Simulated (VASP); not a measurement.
Computed with AM05 GGA, VASP's PBE PAW potentials (set 64) (plane waves; VASP). For the first row: Numerical set-up: 520 eV cut-off, 8×8×8 Γ-centred mesh, first-order Methfessel-Paxton smearing of 0.10 eV, potentials Cu Au.

```tsv
system	energy (eV/atom)
Cu3Au (L1_2)	-3.9945
Cu (fcc)	-4.0645
Au (fcc)	-3.5963
```

The references are the elements' solids at the same level; no temperature or zero-point terms are added.  Spin-orbit coupling is left out.

Problem. What is the formation energy per atom of Cu₃Au?

Solution. The references average (3×(-4.0645) + 1×(-3.5963))/4 = -3.9474 eV, so the formation energy is -3.9945 − (-3.9474) = -0.047 eV/atom. Measured: -0.074 eV/atom at 320 K (as given by Niraj K. Nepal et al., Physical Review B (2019), arXiv:1905.09348).
